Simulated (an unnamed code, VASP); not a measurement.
**ZrNi5 in two plane-wave programs**

Wanted: the spread between two codes on one cell, functional and k mesh. Of the first pair: The two relaxations start from unlike cells of this crystal (the structure described is the unnamed code's start), so only their ends are compared.

Calculated with the unnamed code; plane waves, with VASP 6.6.1 beside it; PBEsol, PBE and PBEsol with D3(BJ).

### 1. Starting point

It takes space group F-43m (No. 216, cubic). The conventional cell has a = 6.708 Å, b = 6.708 Å, c = 6.708 Å, α = 90.00°, β = 90.00°, γ = 90.00°. Nearest to Zr lie 16 Ni at 2.78 to 2.90 Å. Ni has 12 Ni at 2.78 Å and 4 Zr at 2.90 Å nearest. Ni has 9 Ni at 2.37 to 2.78 Å and 3 Zr at 2.78 Å nearest. Farther neighbours are not listed.

As a file:

```cif
data_structure
_symmetry_space_group_name_H-M 'P 1'
_symmetry_Int_Tables_number 1
_cell_length_a 4.7433
_cell_length_b 4.7433
_cell_length_c 4.7433
_cell_angle_alpha 60.000
_cell_angle_beta 60.000
_cell_angle_gamma 60.000
_cell_volume 75.46
loop_
_atom_site_label
_atom_site_type_symbol
_atom_site_fract_x
_atom_site_fract_y
_atom_site_fract_z
_atom_site_occupancy
Zr1 Zr 0.00000 0.00000 0.00000 1
Ni2 Ni 0.25000 0.25000 0.25000 1
Ni3 Ni 0.62500 0.62500 0.62500 1
Ni4 Ni 0.12500 0.62500 0.62500 1
Ni5 Ni 0.62500 0.62500 0.12500 1
Ni6 Ni 0.62500 0.12500 0.62500 1
```

### 2. The unnamed code: relaxation of cell and atoms, PBEsol

The unnamed code runs on its default PAW (the set named soft_2) files.

The relaxed volume is the usual yardstick between codes: in a stiff, nearly cubic crystal its relative difference is about their pressure difference at one cell divided by the bulk modulus.

Input file input.yaml:

```yaml
crystal:
  lattice:
    - [0.0, 3.354, 3.354]
    - [3.354, 0.0, 3.354]
    - [3.354, 3.354, 0.0]
  atoms:
    - { symbol: Zr, position: [0.0, 0.0, 0.0] }
    - { symbol: Ni, position: [0.25, 0.25, 0.25], spin: 1.0 }
    - { symbol: Ni, position: [0.625, 0.625, 0.625], spin: 1.0 }
    - { symbol: Ni, position: [0.125, 0.625, 0.625], spin: 1.0 }
    - { symbol: Ni, position: [0.625, 0.625, 0.125], spin: 1.0 }
    - { symbol: Ni, position: [0.625, 0.125, 0.625], spin: 1.0 }
magnetization:
  spin_polarized: true
kpoints:
  mp_grid: { grid: [9, 9, 9] }
scf:
  occupations: { method: fermi_dirac, width: 0.05 }
hamiltonian:
  xc: pbesol
  pseudopotentials: { kind: paw }
relax:
  f_tol: 0.01
  max_steps: 60
  cell: { stress_tol: 0.02 }
output:
  forces: true
  stress: true
  write_density: true
  write_potential: true
  elf: true
  volumetric_format: npy
```

Command:

```sh
$ dft run input.yaml --threads 8 --pin off --max-ram 16384MiB --backend cpu --events-out ev --progress --plain --runs-dir out
```

Numbers of over 12 decimals in the logs are rounded to 6 here.

Log:

```text
Engine: dft, aarch64-unknown-linux-gnu
Pseudopotentials: kind: paw
Pseudopotential: Zr, paw, valence charge 12, recommended cutoff 420 eV (normal), Zr.paw
Pseudopotential: Ni, paw, valence charge 18, recommended cutoff 420 eV (normal), Ni.paw
Functional definition: PBEsol
  exchange = pbesol_x
  correlation = pbesol_c
Crystal: 6 atoms, lattice volume = 75.460 Å³
Basis set: ecut = 420 eV, 1459 PW (Γ), exchange–correlation on 64×64×64 points (8 copies of the dense FFT grid, shifted against one another)
Bands: 65, of which v1, the nominal top of the filled ones, is band 51 counted from 1 (50 counted from 0)
Symmetry: 24 space group operations
Space group: F-43m (ITA 216), of the structure as read, at distance tolerance 4.2e-5 Å
Magnetic group: BNS 216.74 (UNI 1576), of the structure as read, at distance tolerance 4.2e-5 Å
k-points: 35 of 729 (time reversal used)
Non-local potential: Zr, projectors of the file, l = 0: 3, l = 1: 2, l = 2: 2, l = 3: 2
Non-local potential: Ni, projectors of the file, l = 0: 3, l = 1: 2, l = 2: 3, l = 3: 1
PAW form: soft (Blöchl's): semilocal exchange-correlation on the pseudo side does not see the compensation charge
PAW frozen core: Zr, regenerated for the run's functional, and the local potential with it (the file was generated under x = pbe(κ = 0.804, μ = 0.219515), c = pbe(β = 0.066725))
PAW frozen core: Ni, regenerated for the run's functional, and the local potential with it (the file was generated under x = pbe(κ = 0.804, μ = 0.219515), c = pbe(β = 0.066725))
PAW one-centre angular grid: Zr, 590 points (default); XC on 64 Gauss nodes
PAW one-centre angular grid: Ni, 590 points (default); XC on 64 Gauss nodes
Initial density: superposition of atomic densities (chi_scale 0.1, normalization cell, long waves kept (reshape's long-wave potential 0.00 eV rms))
Starting moments: Σ|m| = 5 μB on 5 of 6 sites
Initial wavefunctions: pseudopotential atomic-orbital guess
Functional: x = pbesol(κ = 0.804, μ = 0.123457), c = pbesol(β = 0.046)
SCF iter   1: F=—  HF=-33155.723285 eV  |F-HF|=—  |Δ(HF+E_count)|=         —  Δρ=9.20e-2 (↑9.20e-2 ↓8.87e-2)  dr2=1.74e1  dr2_m=1.20e-1  M=3.923 μB ∫|m|=4.604 μB  β_m=0.30  ethr=3.10e-3  ⟨swp⟩=5.1  Hψ=13725  notcnv=0  defer=43
Mixer restart at iter 1: flushing history
preconditioner: auto → Kerker (q_TF=auto, 2.869 Å⁻¹)  [metal: Δε(μ)=0.001 eV  Ē_g=9.548 eV  σ=0.050 eV  W_gap=0.00  n_scr=26 (ndim 8)  ℏωp=33.1 eV  f_vac=0.000  D(μ)=11.51/eV (n_scr^D=168)]
spin=Collinear: Kerker preconditioning applied to the charge; magnetization (m = ρ↑ − ρ↓) channel mixes plain (no charge-response kernel on spin).
SCF iter   2: F=—  HF=-33149.670314 eV  |F-HF|=—  |Δ(HF+E_count)|=    6.05e0  Δρ=3.25e-2 (↑1.64e-2 ↓3.25e-2)  dr2=4.08e-1  dr2_m=2.44e-1  M=3.246 μB ∫|m|=4.098 μB  β_m=0.29  ethr=3.10e-3  ⟨swp⟩=2.9  Hψ=8949  notcnv=0  defer=378
SCF iter   3: F=—  HF=-33151.171338 eV  |F-HF|=—  |Δ(HF+E_count)|=    1.50e0  Δρ=3.32e-2 (↑1.64e-2 ↓3.32e-2)  dr2=3.74e-1  dr2_m=3.27e-1  M=2.897 μB ∫|m|=3.837 μB  β_m=0.57  ethr=4.00e-4  ⟨swp⟩=2.7  Hψ=7682  notcnv=0  defer=395
SCF iter   4: F=—  HF=-33154.302980 eV  |F-HF|=—  |Δ(HF+E_count)|=    3.13e0  Δρ=4.91e-2 (↑9.31e-3 ↓4.91e-2)  dr2=1.80e0  dr2_m=3.78e-1  M=2.079 μB ∫|m|=3.074 μB  β_m=0.19  ethr=3.67e-4  ⟨swp⟩=3.0  Hψ=7284  notcnv=0  defer=395  recentre
SCF iter   5: F=—  HF=-33152.845527 eV  |F-HF|=—  |Δ(HF+E_count)|=    1.46e0  Δρ=2.24e-2 (↑2.24e-2 ↓2.11e-2)  dr2=1.86e-1  dr2_m=2.46e-1  M=2.542 μB ∫|m|=3.457 μB  β_m=0.18  ethr=3.67e-4  ⟨swp⟩=2.1  Hψ=6857  notcnv=0  defer=395
SCF iter   6: F=—  HF=-33154.877709 eV  |F-HF|=—  |Δ(HF+E_count)|=         —  Δρ=6.91e-2 (↑6.91e-2 ↓3.22e-2)  dr2=1.01e0  dr2_m=1.70e0  M=0.934 μB ∫|m|=1.438 μB  β_m=1.00  ethr=1.82e-4  ⟨swp⟩=3.0  Hψ=8674  notcnv=0  defer=398
Mixer restart at iter 6: flushing history
SCF iter   7: F=—  HF=-33156.078773 eV  |F-HF|=—  |Δ(HF+E_count)|=    1.20e0  Δρ=6.95e-2 (↑5.79e-2 ↓6.95e-2)  dr2=8.14e0  dr2_m=6.89e-2  M=0.834 μB ∫|m|=1.128 μB  β_m=0.50  ethr=4.90e-5  ⟨swp⟩=3.6  Hψ=11500  notcnv=0  defer=397
SCF iter   8: F=—  HF=-33156.318444 eV  |F-HF|=—  |Δ(HF+E_count)|=   2.40e-1  Δρ=4.47e-2 (↑4.47e-2 ↓2.63e-2)  dr2=1.76e0  dr2_m=7.82e-2  M=0.609 μB ∫|m|=0.890 μB  β_m=0.41  ethr=4.90e-5  ⟨swp⟩=4.8  Hψ=14515  notcnv=0  defer=394
[...]
SCF iter   5: F=—  HF=-33155.570642 eV  |F-HF|=—  |Δ(HF+E_count)|=   2.91e-7  Δρ=4.20e-6 (↑1.55e-6 ↓4.20e-6)  dr2=2.40e-8  dr2_m=2.07e-9  M=0.267 μB ∫|m|=0.325 μB  β_m=0.87  ethr=4.75e-11  ⟨swp⟩=2.0  Hψ=6942  notcnv=0
SCF iter   6: F=—  HF=-33155.570642 eV  |F-HF|=—  |Δ(HF+E_count)|=   3.89e-8  Δρ=3.57e-6 (↑3.26e-6 ↓3.57e-6)  dr2=7.72e-9  dr2_m=6.25e-9  M=0.267 μB ∫|m|=0.325 μB  β_m=0.93  ethr=2.35e-11  ⟨swp⟩=2.0  Hψ=7004  notcnv=0
SCF iter   7: F=—  HF=-33155.570642 eV  |F-HF|=—  |Δ(HF+E_count)|=   3.02e-9  Δρ=7.45e-6 (↑3.46e-6 ↓7.45e-6)  dr2=6.53e-8  dr2_m=3.14e-9  M=0.267 μB ∫|m|=0.325 μB  β_m=0.88  ethr=7.57e-12  ⟨swp⟩=2.0  Hψ=7862  notcnv=0  recentre
SCF iter   8: F=—  HF=-33155.570642 eV  |F-HF|=—  |Δ(HF+E_count)|=   2.49e-8  Δρ=2.15e-6 (↑1.96e-6 ↓2.15e-6)  dr2=9.90e-9  dr2_m=6.49e-11  M=0.267 μB ∫|m|=0.324 μB  β_m=0.91  ethr=7.57e-12  ⟨swp⟩=2.2  Hψ=7926  notcnv=0
SCF iter   9: F=—  HF=-33155.570642 eV  |F-HF|=—  |Δ(HF+E_count)|=   2.09e-8  Δρ=1.19e-6 (↑2.45e-7 ↓1.19e-6)  dr2=7.31e-10  dr2_m=2.86e-10  M=0.267 μB ∫|m|=0.324 μB  β_m=0.96  ethr=7.57e-12  ⟨swp⟩=2.0  Hψ=6691  notcnv=0
SCF iter  10: F=—  HF=-33155.570642 eV  |F-HF|=—  |Δ(HF+E_count)|=  7.79e-10  Δρ=5.50e-7 (↑1.86e-7 ↓5.50e-7)  dr2=3.15e-10  dr2_m=2.34e-11  M=0.267 μB ∫|m|=0.324 μB  β_m=0.95  ethr=1.00e-12  ⟨swp⟩=2.1  Hψ=6225  notcnv=0
SCF iter  11: F=—  HF=-33155.570642 eV  |F-HF|=—  |Δ(HF+E_count)|=  2.26e-10  Δρ=7.62e-8 (↑7.62e-8 ↓7.17e-8)  dr2=1.20e-11  dr2_m=1.57e-14  M=0.267 μB ∫|m|=0.324 μB  β_m=0.98  ethr=1.00e-12  ⟨swp⟩=2.0  Hψ=6114  notcnv=0
SCF iter  12: F=—  HF=-33155.570642 eV  |F-HF|=—  |Δ(HF+E_count)|=  1.46e-11  Δρ=4.68e-8 (↑9.19e-9 ↓4.68e-8)  dr2=1.47e-12  dr2_m=3.14e-13  M=0.267 μB ∫|m|=0.324 μB  β_m=0.93  ethr=1.00e-12  ⟨swp⟩=1.0  Hψ=4550  notcnv=0
SCF iter  13: F=—  HF=-33155.570642 eV  |F-HF|=—  |Δ(HF+E_count)|=  1.46e-11  Δρ=2.19e-8 (↑1.96e-8 ↓2.19e-8)  dr2=9.49e-13  dr2_m=4.01e-14  M=0.267 μB ∫|m|=0.324 μB  β_m=0.82  ethr=1.00e-12  ⟨swp⟩=1.0  Hψ=4550  notcnv=0
SCF iter  14: F=-33155.570642 eV  HF=-33155.570642 eV  |F-HF|=0.00e0  |Δ(HF+E_count)|=    0.00e0  Δρ=4.21e-8 (↑2.96e-8 ↓4.21e-8)  dr2=3.25e-12  dr2_m=4.24e-14  M=0.267 μB ∫|m|=0.324 μB  ethr=1.00e-12  ⟨swp⟩=3.6  Hψ=16734  notcnv=0
the starting moments were not kept: the SCF closed with an absolute magnetisation of 3.2e-1 μB, where they sum to 5 μB in size (5 sites). That is at most 0.1 of that sum.
SCF 5 converged in 14 iterations: F = -33155.570642 eV  dr2 = 3.25e-12
relax step   5: F+E_penalty+E_count = -33155.57064168 eV  Δ(F+E_penalty+E_count) = +1.084e-3 eV  max|allowed force component| = 8.986e-4 eV/Å  Δτ_max = 0.0000 Å  P = +0.005 GPa  Ω = 72.147 Å³  stress off target by 5.47e-3 GPa  SCF on the basis re-selected at this cell (its energy is not comparable with the rows above)  (14 SCF iters)
basis re-selected at this cell: Δ(F+E_penalty+E_count) = +1.084e-3 eV, ΔP = +0.014 GPa vs the last step (what re-selecting the basis moved, of the pressure what is left beyond the Pulay correction that the steps carried, after the strain that the cell walked since its last selection, with what the two solves' SCF thresholds leave and, on support functions, any second-order correction that the steps lacked; it is no m [...]
SCF converged after 14 iterations
Magnetization: 0.2670 μB (51.1335 up, 50.8665 down)
Absolute magnetization: 0.3243 μB (∫|ρ↑−ρ↓|, with the PAW one-centre terms)
Spin contamination: 0.0082 ħ² per cell (⟨S²⟩ above its minimum at these occupations)
Per-site moments (μB) at R_I (Å): [(-0.00671544, 1.130987), (0.159063, 1.129264), (0.033361, 0.955687), (0.033361, 0.955687), (0.033361, 0.955687), (0.033361, 0.955687)]
Free energy (F): -33155.570642 eV
Harris-Foulkes:  -33155.570642 eV  (|F-HF|=0.00e0)
Internal energy: -33155.512437 eV  (E = F + TS)
E sigma→0 (E₀):  -33155.541539 eV
Entropy (-TS):   -0.058205 eV (-9.701 meV/atom)
Fermi energy:    18.001391 eV
--- Per-component energies (eV) ---
  E_band       = -1460.743582
  E_kinetic    = 1756.613661
  E_local      = -19232.373023  (includes V_loc(G=0)·N_el)
  E_nonlocal   = 3259.410253
  E_hartree    = 8097.010020
  E_xc         = -587.105271
  E_vxc        = -742.598850  (∫ρ·V_xc dr)
  E_paw        = -10872.705344  (= ΣΔE_a)
  E_vpaw       = -2695.818143  (= ΣTr[D̂ρ^β])
  E_aug_tail   = 0.002558  (compensation charges beyond the density's cutoff)
  E_ewald      = -15577.517457
  E_core_change = 1.152165  (= ΣΔE_core)
  E_smearing   = -0.058205  (= −TS)
  E_closure    = 0.000000  (closes the sum)
  Σ components = -33155.570642   (vs F -33155.570642, Δ=0.00e0)
--- Forces (eV/Å), atoms counted from 1 ---
  atom   1  Zr    -0.00000000    -0.00000000     0.00000000
  atom   2  Ni    -0.00000000    -0.00000000     0.00000000
  atom   3  Ni     0.00089860     0.00089860     0.00089860
  atom   4  Ni     0.00089860    -0.00089860    -0.00089860
  atom   5  Ni    -0.00089860    -0.00089860     0.00089860
  atom   6  Ni    -0.00089860     0.00089860    -0.00089860
  max |Σ_I F_I| component: 1.10e-16 eV/Å
--- Stress (GPa, compression-positive) ---
        0.005466       0.000000       0.000000
        0.000000       0.005466       0.000000
        0.000000       0.000000       0.005466
  P = ⅓ Tr σ = 0.0055 GPa (0.055 kbar)
--- Band table (eV; the first three rows and the last of 70) ---
  k-point 0 ↑: bands = [... 47 lower, 18.1575, 18.1575, 18.1575, 18.3016, 18.3016, 18.3016, 18.8933, 19.6254, ... 10 higher]
  k-point 1 ↑: bands = [... 47 lower, 17.7449, 17.9148, 17.9148, 18.3015, 18.4206, 18.4206, 19.1683, 19.7578, ... 10 higher]
  k-point 2 ↑: bands = [... 47 lower, 17.4011, 17.6354, 17.6354, 18.3015, 18.5009, 18.5009, 19.4389, 20.0398, ... 10 higher]
  k-point 34 ↓: bands = [... 47 lower, 17.5532, 17.6971, 17.7475, 17.9201, 17.9601, 18.4226, 19.7997, 20.6622, ... 10 higher]
--- Relaxed structure (4 steps of the walk, 4 accepted, 1 SCFs on fresh bases) ---
  F+E_penalty+E_count = -33155.57064168 eV   max|allowed force component| = 8.986e-4 eV/Å   (the final SCF, on the basis selected at the relaxed cell)
  cell:  # Å, volume = 72.1468 Å³
    - [0, 3.304170, 3.304170]
    - [3.304170, 0, 3.304170]
    - [3.304170, 3.304170, 0]
  atoms:
    - { symbol: Zr, position: [0, -1.0775215389440584e-19, 0] }
    - { symbol: Ni, position: [0.25, 0.25, 0.25] }
    - { symbol: Ni, position: [0.623952, 0.623952, 0.623952] }
    - { symbol: Ni, position: [0.128143, 0.623952, 0.623952] }
    - { symbol: Ni, position: [0.623952, 0.623952, 0.128143] }
    - { symbol: Ni, position: [0.623952, 0.128143, 0.623952] }
```

It took 55 s on 8 threads of Arm Neoverse V1, shared host; peak memory 0.73 GiB.

(Part 1 of 3 ends here.)

[Lines on the potential files, build, host, timing and source positions are cut from VASP's logs without a mark.]

[Logs are printed without paths, hosts, clocks, repeated set-up lines and the standing remarks that a program may print on its own settings, such as how far it seeks lower states.]

[Hosts, paths, dates, database ids (printed as entryN), source tags and the programs' standing remarks are cut or masked in the printed files.]

[VASP runs that did not converge can be left out without a line of their own.]
